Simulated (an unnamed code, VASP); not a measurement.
# Cross-check of AgBr between VASP and the unnamed code

Aim: how closely do two programs agree when they are given the same cell, functional and k mesh? The cell is taken from a series of VASP runs on this material, whose earlier steps may have relaxed, scaled or displaced it; both programs get it as it stands.

Program: the unnamed code. Level of theory: plane waves, with VASP 6.6.1 beside it; zone-centre phonons at LDA. Results are calculated unless marked as measured.

**1. The structure**

The structure is cubic, space group F-43m (No. 216). The conventional cell has a = 6.240 Å, b = 6.240 Å, c = 6.240 Å, α = 90.00°, β = 90.00°, γ = 90.00°. Nearest to Ag lie 4 Br at 2.70 Å. Br has 4 Ag at 2.70 Å nearest. Farther neighbours and most contacts between anions are not listed.

**2. VASP: zone-centre phonons, LDA**

Second derivatives magnify differences that forces hide, and they need a tight electronic threshold.

Lines of VASP's logs that name or quote its potential files are left out.

The input, INCAR:

```
SYSTEM = AgBr
PREC = Accurate
ENCUT = 400
EDIFF = 1E-08
NELM = 100
ISMEAR = 0
SIGMA = 0.02
LREAL = .FALSE.
ALGO = Normal
GGA = CA
NBANDS = 15
LASPH = .TRUE.
LORBIT = 11
LWAVE = .FALSE.
LCHARG = .FALSE.
KPAR = 4
IBRION = 8
LEPSILON = .TRUE.
```

The input, POSCAR:

```
AgBr
1.0
    0.0000000000      3.1198960000      3.1198960000
    3.1198960000      0.0000000000      3.1198960000
    3.1198960000      3.1198960000      0.0000000000
Ag Br
1 1
Direct
    0.0000000000      0.0000000000      0.0000000000
    0.7500000000      0.7500000000      0.7500000000
```

The input, KPOINTS:

```
Automatic mesh
0
Gamma
12 12 12
0 0 0
```

PAW data sets: Ag and Br (LDA family, release 64).

The run is started by

```
> mpirun -np 4 vasp_std
```

Numbers of over 12 decimals in the logs are rounded to 6 here.

Log:

```text
[banner, memory and clock lines left out]
running    4 mpi-ranks, on    1 nodes
 distrk:  each k-point on    1 cores,    4 groups
 distr:  one band on    1 cores,    1 groups

 POSCAR found type information on POSCAR AgBr
 POSCAR found :  2 types and       2 ions
 LDA part: xc-table for (Slater(with rela. corr.)+CA(PZ))
 , standard interpolation
 POSCAR, INCAR and KPOINTS ok, starting setup
 FFT: planning ... GRIDC
 FFT: planning ... GRID_SOFT
 FFT: planning ... GRID
 WAVECAR not read
 entering main loop
       N       E                     dE             d eps       ncg     rms          rms(c)
DAV:   1     0.781047772619E+02    0.78105E+02   -0.70698E+03  2312   0.826E+02
DAV:   2    -0.333467549833E+01   -0.81439E+02   -0.76707E+02  2636   0.190E+02
DAV:   3    -0.636825840267E+01   -0.30336E+01   -0.30265E+01  2601   0.382E+01
DAV:   4    -0.638931090398E+01   -0.21053E-01   -0.21052E-01  2790   0.344E+00
DAV:   5    -0.638955345797E+01   -0.24255E-03   -0.24255E-03  2720   0.360E-01    0.516E+00
DAV:   6    -0.628661672239E+01    0.10294E+00   -0.21537E-01  2517   0.667E+00    0.371E+00
DAV:   7    -0.628124640475E+01    0.53703E-02   -0.54116E-02  2419   0.148E+00    0.153E+00
DAV:   8    -0.627945796795E+01    0.17884E-02   -0.29242E-03  2727   0.585E-01    0.250E-01
DAV:   9    -0.627935280466E+01    0.10516E-03   -0.46757E-04  2615   0.278E-01    0.360E-02
DAV:  10    -0.627936113286E+01   -0.83282E-05   -0.17719E-05  2748   0.498E-02    0.143E-02
DAV:  11    -0.627936415278E+01   -0.30199E-05   -0.40896E-06  2503   0.141E-02    0.369E-03
DAV:  12    -0.627936394304E+01    0.20973E-06   -0.56148E-07  2699   0.810E-03    0.126E-03
DAV:  13    -0.627936398248E+01   -0.39432E-07   -0.11989E-07  2531   0.262E-03    0.578E-04
DAV:  14    -0.627936398365E+01   -0.11698E-08   -0.31044E-09  1976   0.839E-04
   1 F= -.62793640E+01 E0= -.62793640E+01  d E =-.168515E-11
 Linear response reoptimize wavefunctions to high precision
DAV:   1    -0.627936398304E+01    0.60345E-09   -0.87654E-10  2067   0.416E-04
DAV:   2    -0.627936398304E+01    0.90949E-12   -0.20208E-10  1318   0.918E-05
 Linear response G [H, r] |phi>, progress :
  Direction:   1
       N       E                     dE             d eps       ncg     rms
RMM:   1    -0.849808161664E+02   -0.84981E+02   -0.43669E+01  5027   0.680E+01
RMM:   2    -0.763536953406E+02    0.86271E+01   -0.33160E+00  3521   0.133E+01
RMM:   3    -0.763772448717E+02   -0.23550E-01   -0.16710E-02  3624   0.124E+00
RMM:   4    -0.763792006303E+02   -0.19558E-02    0.44312E-04  3830   0.158E-01
RMM:   5    -0.763792645370E+02   -0.63907E-04    0.33914E-04  3888   0.268E-02
RMM:   6    -0.763792739481E+02   -0.94111E-05    0.26287E-04  3974   0.506E-03
RMM:   7    -0.763792741041E+02   -0.15596E-06    0.26593E-04  3916   0.128E-03
RMM:   8    -0.763792743639E+02   -0.25983E-06    0.25393E-04  3651   0.571E-04
RMM:   9    -0.763792744092E+02   -0.45362E-07    0.23065E-04  2598   0.448E-04
RMM:  10    -0.763792746538E+02   -0.24452E-06    0.11025E-04  2365   0.442E-04
RMM:  11    -0.763792722507E+02    0.24030E-05   -0.12977E-04  2248   0.441E-04
RMM:  12    -0.763792710870E+02    0.11637E-05   -0.11923E-04  2142   0.442E-04
 Linear response G [H, r] |phi>, progress :
  Direction:   2
       N       E                     dE             d eps       ncg     rms
RMM:   1    -0.842898149461E+02   -0.84290E+02   -0.45225E+01  4995   0.672E+01
RMM:   2    -0.779020081110E+02    0.63878E+01   -0.30786E+00  3487   0.127E+01
RMM:   3    -0.779267808618E+02   -0.24773E-01   -0.13813E-02  3630   0.119E+00
RMM:   4    -0.779287593530E+02   -0.19785E-02    0.24057E-05  3824   0.150E-01
RMM:   5    -0.779288232371E+02   -0.63884E-04   -0.14038E-04  3858   0.251E-02
RMM:   6    -0.779288375616E+02   -0.14324E-04   -0.26794E-04  3959   0.462E-03
RMM:   7    -0.779288365330E+02    0.10287E-05   -0.25772E-04  3915   0.113E-03
RMM:   8    -0.779288365906E+02   -0.57681E-07   -0.26232E-04  3528   0.483E-04
RMM:   9    -0.779288361893E+02    0.40139E-06   -0.26844E-04  2483   0.374E-04
RMM:  10    -0.779288337176E+02    0.24716E-05   -0.32158E-04  2291   0.369E-04
RMM:  11    -0.779288269613E+02    0.67563E-05   -0.49805E-04  2150   0.370E-04
RMM:  12    -0.779288310560E+02   -0.40947E-05   -0.29947E-04  2039   0.370E-04
 Linear response G [H, r] |phi>, progress :
  Direction:   3
       N       E                     dE             d eps       ncg     rms
RMM:   1    -0.797514074386E+02   -0.79751E+02    0.13673E+01  4939   0.693E+01
RMM:   2    -0.707892378667E+02    0.89622E+01   -0.41201E+00  3517   0.146E+01
RMM:   3    -0.708003385888E+02   -0.11101E-01   -0.40946E-02  3575   0.137E+00
RMM:   4    -0.708006045623E+02   -0.26597E-03   -0.58512E-04  3755   0.168E-01
RMM:   5    -0.708006100537E+02   -0.54915E-05   -0.13029E-05  3843   0.278E-02
RMM:   6    -0.708006105690E+02   -0.51523E-06   -0.33014E-06  3929   0.527E-03
RMM:   7    -0.708006103834E+02    0.18560E-06    0.44669E-04  3802   0.140E-03
[...]
RMM:   9    -0.708006105408E+02    0.40759E-07    0.46075E-04  2594   0.557E-04
RMM:  10    -0.708006104227E+02    0.11806E-06    0.33814E-04  2233   0.543E-04
RMM:  11    -0.708006105278E+02   -0.10508E-06    0.42848E-04  2159   0.550E-04
RMM:  12    -0.708006104302E+02    0.97583E-07    0.42967E-04  2020   0.542E-04
[...]
RMM:   6    -0.705512901659E+00   -0.46334E-03   -0.19966E-05 13912   0.257E-02    0.125E-02
RMM:   7    -0.705864954224E+00   -0.35205E-03   -0.35951E-06 14108   0.115E-02    0.277E-03
RMM:   8    -0.705899995636E+00   -0.35041E-04   -0.28819E-07 14282   0.363E-03    0.487E-04
RMM:   9    -0.705914228140E+00   -0.14233E-04   -0.29799E-07 14434   0.732E-04    0.253E-04
RMM:  10    -0.705914715382E+00   -0.48724E-06   -0.47514E-07 13680   0.244E-04    0.202E-05
RMM:  11    -0.705914486941E+00    0.22844E-06   -0.12544E-07  7952   0.455E-05    0.127E-05
RMM:  12    -0.705914307902E+00    0.17904E-06   -0.42802E-08  6000   0.456E-05    0.107E-06
 change of polarisation eV/A/(eV/A) component  1 :     1.345     0.188     0.099
 dielectric tensor                  component  1 :     5.008     0.561     0.295
 Linear response to external field, progress :
  Direction:   2
       N       E                     dE             d eps       ncg     rms          rms(c)
RMM:   1    -0.663708918328E+00   -0.66371E+00   -0.28475E+00 17691   0.328E+00
RMM:   2    -0.734136492308E+00   -0.70428E-01   -0.96982E-03 13783   0.531E-01    0.144E+00
RMM:   3    -0.691928532556E+00    0.42208E-01   -0.35450E-02 13324   0.940E-01    0.734E-01
RMM:   4    -0.697042671922E+00   -0.51141E-02   -0.32043E-02 13907   0.885E-01    0.147E-01
RMM:   5    -0.705051714036E+00   -0.80090E-02   -0.71282E-04 13871   0.167E-01    0.239E-02
RMM:   6    -0.705513672548E+00   -0.46196E-03   -0.21028E-05 13913   0.257E-02    0.125E-02
RMM:   7    -0.705866027568E+00   -0.35236E-03   -0.38428E-06 14097   0.115E-02    0.277E-03
RMM:   8    -0.705901119016E+00   -0.35091E-04   -0.25283E-08 14287   0.363E-03    0.485E-04
RMM:   9    -0.705915317763E+00   -0.14199E-04    0.14788E-06 14449   0.730E-04    0.253E-04
RMM:  10    -0.705915796821E+00   -0.47906E-06    0.65465E-07 13708   0.244E-04    0.202E-05
RMM:  11    -0.705915571265E+00    0.22556E-06    0.16037E-07  7956   0.453E-05    0.127E-05
RMM:  12    -0.705915393071E+00    0.17819E-06   -0.22132E-08  6039   0.455E-05    0.109E-06
 change of polarisation eV/A/(eV/A) component  2 :     0.172     1.345     0.054
 dielectric tensor                  component  2 :     0.512     5.008     0.160
 Linear response to external field, progress :
  Direction:   3
       N       E                     dE             d eps       ncg     rms          rms(c)
RMM:   1    -0.664264438586E+00   -0.66426E+00   -0.28531E+00 17691   0.328E+00
RMM:   2    -0.734136096173E+00   -0.69872E-01   -0.96323E-03 13783   0.531E-01    0.144E+00
RMM:   3    -0.691926809507E+00    0.42209E-01   -0.35466E-02 13321   0.940E-01    0.734E-01
RMM:   4    -0.697039241224E+00   -0.51124E-02   -0.32082E-02 13907   0.886E-01    0.147E-01
RMM:   5    -0.705050523326E+00   -0.80113E-02   -0.71155E-04 13872   0.167E-01    0.239E-02
RMM:   6    -0.705513362213E+00   -0.46284E-03   -0.21318E-05 13913   0.257E-02    0.125E-02
RMM:   7    -0.705865136741E+00   -0.35177E-03   -0.39895E-06 14087   0.115E-02    0.277E-03
RMM:   8    -0.705900132299E+00   -0.34996E-04    0.57672E-08 14273   0.363E-03    0.486E-04
RMM:   9    -0.705914326038E+00   -0.14194E-04    0.11531E-06 14422   0.731E-04    0.253E-04
RMM:  10    -0.705914809592E+00   -0.48355E-06   -0.34178E-07 13708   0.244E-04    0.202E-05
RMM:  11    -0.705914586666E+00    0.22293E-06    0.81136E-08  7964   0.455E-05    0.127E-05
RMM:  12    -0.705914406530E+00    0.18014E-06    0.32032E-08  6013   0.457E-05    0.108E-06
 change of polarisation eV/A/(eV/A) component  3 :     0.133     0.154     1.345
 dielectric tensor                  component  3 :     0.396     0.459     5.008
 Linear response DOF=           2
 Linear response progress:
  Degree of freedom:   1/  2
       N       E                     dE             d eps       ncg     rms          rms(c)
RMM:   1    -0.307846423700E+00   -0.30785E+00   -0.21727E-01 13508   0.369E+00
RMM:   2    -0.305326549059E+00    0.25199E-02   -0.25168E-03 12632   0.375E-01    0.885E-02
RMM:   3    -0.305290498378E+00    0.36051E-04   -0.29963E-05 13989   0.418E-02    0.546E-02
RMM:   4    -0.305270371207E+00    0.20127E-04   -0.84953E-06 14588   0.187E-02    0.226E-03
RMM:   5    -0.305279227845E+00   -0.88566E-05   -0.15706E-07 14547   0.242E-03    0.131E-03
RMM:   6    -0.305286326426E+00   -0.70986E-05   -0.90720E-08 14499   0.150E-03    0.257E-04
RMM:   7    -0.305285955993E+00    0.37043E-06   -0.82394E-09 14883   0.309E-04    0.879E-05
RMM:   8    -0.305286339056E+00   -0.38306E-06   -0.52859E-09 14842   0.989E-05    0.176E-05
RMM:   9    -0.305286256817E+00    0.82239E-07   -0.45154E-09 14703   0.416E-05    0.363E-06
RMM:  10    -0.305286275756E+00   -0.18939E-07   -0.45651E-09 14960   0.200E-05    0.253E-06
RMM:  11    -0.305286274482E+00    0.12741E-08    0.24829E-09 12852   0.173E-05    0.541E-07
 first order change of Fermi-energy   0.91993E-01
 force on displaced ion       1 direction 1 :  -1.528   0.000   0.000
 Born effective charge ion    1 direction 1 :   1.330   0.000   0.000
 Linear response progress:
  Degree of freedom:   2/  2
       N       E                     dE             d eps       ncg     rms          rms(c)
RMM:   1    -0.140308825262E+00   -0.14031E+00    0.83485E-02 19865   0.191E+00
RMM:   2    -0.138882521830E+00    0.14263E-02   -0.21851E-03 12856   0.314E-01    0.104E-01
RMM:   3    -0.138941766618E+00   -0.59245E-04   -0.43716E-05 13917   0.442E-02    0.577E-02
RMM:   4    -0.139043198994E+00   -0.10143E-03   -0.17403E-05 14083   0.271E-02    0.631E-03
RMM:   5    -0.139056993240E+00   -0.13794E-04   -0.38823E-07 14042   0.391E-03    0.178E-03
RMM:   6    -0.139054712646E+00    0.22806E-05   -0.12083E-07 14269   0.161E-03    0.448E-04
RMM:   7    -0.139053993309E+00    0.71934E-06    0.12270E-09 14210   0.385E-04    0.503E-05
RMM:   8    -0.139053943559E+00    0.49750E-07    0.23091E-09 14398   0.597E-05    0.355E-05
RMM:   9    -0.139053856983E+00    0.86576E-07    0.18933E-09 14212   0.329E-05    0.514E-06
RMM:  10    -0.139053888720E+00   -0.31737E-07    0.11725E-09 14447   0.148E-05    0.280E-06
RMM:  11    -0.139053899570E+00   -0.10850E-07    0.56435E-09 10420   0.114E-05    0.117E-06
RMM:  12    -0.139053902846E+00   -0.32764E-08    0.37442E-09  9146   0.111E-05    0.731E-08
 first order change of Fermi-energy  -0.92019E-01
 force on displaced ion       2 direction 1 :  -1.560   0.000   0.000
 Born effective charge ion    2 direction 1 :  -1.331   0.000   0.000
 Born effective charges drift removed
 Linear response finished
```

Hardware: 4 MPI ranks of AMD EPYC 7R43 (Zen 3), shared host.

From OUTCAR (step 2):

```text
ion  position               nearest neighbor table
   1  0.000  0.000  0.000-   2 2.70   2 2.70   2 2.70   2 2.70
   2  0.750  0.750  0.750-   1 2.70   1 2.70   1 2.70   1 2.70

  LATTYP: Found a face centered cubic cell.
 ALAT       =     6.2397920000

 Subroutine GETGRP returns: Found 24 space group operations
 (whereof 24 operations were pure point group operations)

The static configuration has the point symmetry T_d .

 Found     72 irreducible k-points:

   k-points           NKPTS =     72   k-points in BZ     NKDIM =     72   number of bands    NBANDS=     15

   dimension x,y,z NGX =    30 NGY =   30 NGZ =   30
   dimension x,y,z NGXF=    60 NGYF=   60 NGZF=   60

   ENCUT  =  400.0 eV  29.40 Ry    5.42 a.u.   7.20  7.20  7.20*2*pi/ulx,y,z

   NELECT =      18.0000    total number of electrons

 k-points in reciprocal lattice and weights: Automatic mesh
   0.00000000  0.00000000  0.00000000       0.001
   0.08333333  0.00000000  0.00000000       0.005
   0.16666667  0.00000000  0.00000000       0.005
   0.25000000  0.00000000  0.00000000       0.005
   0.33333333  0.00000000  0.00000000       0.005
   0.41666667  0.00000000  0.00000000       0.005
   0.50000000  0.00000000  0.00000000       0.002
   0.08333333  0.08333333  0.00000000       0.003
   0.16666667  0.08333333  0.00000000       0.014
[...]
-0.33333333  0.50000000  0.16666667       0.007
  -0.25000000  0.50000000  0.25000000       0.003

 average (electrostatic) potential at core
       1 -76.1353       2 -70.1132

  Total       -1.3830703     -1.3830703     -1.3830703      0.0000000      0.0000000     -0.0000000
  in kB      -36.4841713    -36.4841713    -36.4841713      0.0000000      0.0000000     -0.0000000
  external PRESSURE =     -36.4841713 kB  Pullay stress =       0.0000000 kB

  energy-cutoff  :      400.00
  volume of cell :       60.74
      direct lattice vectors                 reciprocal lattice vectors
     0.000000000  3.119896000  3.119896000    -0.160261752  0.160261752  0.160261752
     3.119896000  0.000000000  3.119896000     0.160261752 -0.160261752  0.160261752
     3.119896000  3.119896000  0.000000000     0.160261752  0.160261752 -0.160261752

 POSITION                                       TOTAL-FORCE (eV/Angst)
 -----------------------------------------------------------------------------------
      0.00000      0.00000      0.00000        -0.000000     -0.000000     -0.000000
      4.67984      4.67984      4.67984         0.000000      0.000000      0.000000
 -----------------------------------------------------------------------------------
    total drift:                               -0.000000     -0.000000     -0.000000

 MACROSCOPIC STATIC DIELECTRIC TENSOR (including local field effects in DFT)
 ------------------------------------------------------
           5.008320    -0.000000    -0.000000
          -0.000000     5.008320     0.000000
          -0.000000     0.000000     5.008320
 ------------------------------------------------------

 PIEZOELECTRIC TENSOR (including local field effects)  for field in x, y, z        (C/m^2)
          XX          YY          ZZ          XY          YZ          ZX
  --------------------------------------------------------------------------------
  x     0.00000    -0.00000     0.00000     0.00000     0.36585     0.00000
  y    -0.00000    -0.00000    -0.00000     0.00000     0.00000     0.36585
  z    -0.00000     0.00000     0.00000     0.36585     0.00000     0.00000

 BORN EFFECTIVE CHARGES (including local field effects) (in |e|, cummulative output)
 ---------------------------------------------------------------------------------
 ion    1
    1     1.32939     0.00000    -0.00000
    2     0.00000     1.32939     0.00000
    3    -0.00000     0.00000     1.32939
 ion    2
    1    -1.32939    -0.00000     0.00000
    2     0.00000    -1.32939    -0.00000
    3     0.00000    -0.00000    -1.32939

 Eigenvectors and eigenvalues of the dynamical matrix
 ----------------------------------------------------

   1 f  =    2.869603 THz    18.030247 2PiTHz   95.719649 cm-1    11.867719 meV
             X         Y         Z           dx          dy          dz
      0.000000  0.000000  0.000000    -0.648501    0.000000    0.000000
      4.679844  4.679844  4.679844     0.761214    0.000000    0.000000

   2 f  =    2.869603 THz    18.030247 2PiTHz   95.719649 cm-1    11.867719 meV
             X         Y         Z           dx          dy          dz
      0.000000  0.000000  0.000000     0.000000   -0.648501    0.000000
      4.679844  4.679844  4.679844     0.000000    0.761214    0.000000

   3 f  =    2.869603 THz    18.030247 2PiTHz   95.719649 cm-1    11.867719 meV
             X         Y         Z           dx          dy          dz
      0.000000  0.000000  0.000000     0.000000    0.000000   -0.648501
      4.679844  4.679844  4.679844     0.000000    0.000000    0.761214

   4 f/i=    0.014474 THz     0.090940 2PiTHz    0.482784 cm-1     0.059858 meV
             X         Y         Z           dx          dy          dz
      0.000000  0.000000  0.000000    -0.761214    0.000000    0.000000
      4.679844  4.679844  4.679844    -0.648501    0.000000    0.000000

   5 f/i=    0.014474 THz     0.090940 2PiTHz    0.482784 cm-1     0.059858 meV
             X         Y         Z           dx          dy          dz
      0.000000  0.000000  0.000000     0.000000    0.761214    0.000000
      4.679844  4.679844  4.679844     0.000000    0.648501    0.000000

   6 f/i=    0.014474 THz     0.090940 2PiTHz    0.482784 cm-1     0.059858 meV
             X         Y         Z           dx          dy          dz
      0.000000  0.000000  0.000000     0.000000    0.000000    0.761214
      4.679844  4.679844  4.679844     0.000000    0.000000    0.648501

 MACROSCOPIC STATIC DIELECTRIC TENSOR IONIC CONTRIBUTION
 ------------------------------------------------------
           3.409539     0.000000    -0.000000
           0.000000     3.409539     0.000000
          -0.000000     0.000000     3.409539
 ------------------------------------------------------

 ELASTIC MODULI CONTR FROM IONIC RELAXATION (kBar)
 Direction    XX          YY          ZZ          XY          YZ          ZX
 --------------------------------------------------------------------------------
 XX          -0.0000     -0.0000     -0.0000     -0.0000      0.0000     -0.0000
 YY          -0.0000     -0.0000     -0.0000     -0.0000     -0.0000      0.0000
 ZZ          -0.0000     -0.0000     -0.0000     -0.0000     -0.0000     -0.0000
 XY          -0.0000     -0.0000     -0.0000    -98.3003      0.0000     -0.0000
 YZ           0.0000     -0.0000     -0.0000      0.0000    -98.3003      0.0000
 ZX          -0.0000      0.0000     -0.0000     -0.0000      0.0000    -98.3003
 --------------------------------------------------------------------------------

 PIEZOELECTRIC TENSOR IONIC CONTR  for field in x, y, z        (C/m^2)
          XX          YY          ZZ          XY          YZ          ZX
  --------------------------------------------------------------------------------
  x     0.00000    -0.00000    -0.00000     0.00000    -0.54475     0.00000
  y    -0.00000     0.00000    -0.00000    -0.00000     0.00000    -0.54475
  z    -0.00000    -0.00000    -0.00000    -0.54475     0.00000    -0.00000
```

The gap is read on the k-mesh alone, so it is an upper bound where the band edges lie off the mesh. Energies printed during the response cycles are not total energies of the cell. With a direct gap this small, the dielectric response converges slowly with the mesh, so tensor and charges are uncertain; a mesh that holds the point of the least gap tends to give too large a tensor.

(Part 1 of 2 ends here.)

[Lines on the potential files, build, host, timing and source positions are cut from VASP's logs without a mark.]

[Logs are printed without paths, hosts, clocks, repeated set-up lines and the standing remarks that a program may print on its own settings, such as how far it seeks lower states.]

[Hosts, paths, dates, database ids (printed as entryN), source tags and the programs' standing remarks are cut or masked in the printed files.]
